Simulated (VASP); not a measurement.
# Mg₆I: molecular dynamics with a thermostat, by thermostat

Mg₆I, slab, 14 atoms in the cell. PBE, molecular dynamics; PAW potentials Mg, I (PBE set).

| Thermostat | Mean temperature (K) | Rise of the mean potential energy above the start (meV/atom) | Electronic steps per ionic step after the first | Time (s) |
|---|---|---|---|---|
| friction on the slab alone, molecule free | 995 | -109.6 | 4.1 | 533 |
| friction on all atoms | 411 | -99.3 | 4.4 | 500 |
| friction on the molecule alone | 590 | -92.7 | 4.3 | 514 |
| Nose-Hoover on all atoms | 297 | -128.8 | 4.5 | 565 |

Limits: the start isn't an energy minimum, so the mean potential energy lies below its value there; 450 fs of 14 atoms are too short for converged averages; the cell is only 5.2 Å across, so each atom moves in step with near copies of itself.

## Input of the first row

INCAR:
```
SYSTEM = Mg6I
ALGO = Fast
EDIFF = 1E-5
ENCUT = 200
GGA = PE
IBRION = 0
ISIF = 0
ISMEAR = -1
ISYM = 0
KPAR = 2
LANGEVIN_GAMMA = 20 0
LASPH = .True.
LCHARG = .False.
LREAL = Auto
LWAVE = .False.
MDALGO = 3
NCORE = 2
NELM = 60
NELMIN = 4
NSW = 300
POTIM = 1.5
PREC = Normal
RANDOM_SEED = 380115 0 0
SIGMA = 0.05
TEBEG = 300
TEEND = 300
```

KPOINTS:
```
k-points
0
Monkhorst-Pack
  2 2 1
```

POSCAR:
```
Mg6I
1.0
    6.4185430650      0.0000000000      0.0000000000
    0.0000000000      5.2103300000      0.0000000000
    0.0000000000      0.0000000000     24.4850582414
Mg I
12 2
Selective dynamics
Direct
    0.5000000000      0.7500000000      0.3267298742  F F F
    0.0000000000      0.7500000000      0.3267298742  F F F
    0.7500000000      0.2500000000      0.3645667004  F F F
    0.2500000000      0.2500000000      0.3645667004  F F F
    0.7500000000      0.7500000000      0.4402403526  F F F
    0.2500000000      0.7500000000      0.4402403526  F F F
    0.0000000000      0.2500000000      0.4780771788  T T T
    0.5000000000      0.2500000000      0.4780771788  T T T
    0.0000000000      0.7500000000      0.5537508311  T T T
    0.5000000000      0.7500000000      0.5537508311  T T T
    0.2500000000      0.2500000000      0.5915876572  T T T
    0.7500000000      0.2500000000      0.5915876572  T T T
    0.7500000000      0.5833333333      0.7116608860  T T T
    0.3415071414      0.7512257059      0.7116608860  T T T
```

Commands:
```
cat potpaw_PBE.64/Mg/POTCAR potpaw_PBE.64/I/POTCAR > POTCAR
mpirun -np 4 vasp_std > vasp.out
```

Changes of the last row against the first:
```
- MDALGO = 3
- LANGEVIN_GAMMA = 20 0
+ MDALGO = 2
+ SMASS = 0
```

VASP 6.6.1 took 533 s on 4 cores (Intel Xeon 6975P-C (Granite Rapids)), a shared host.
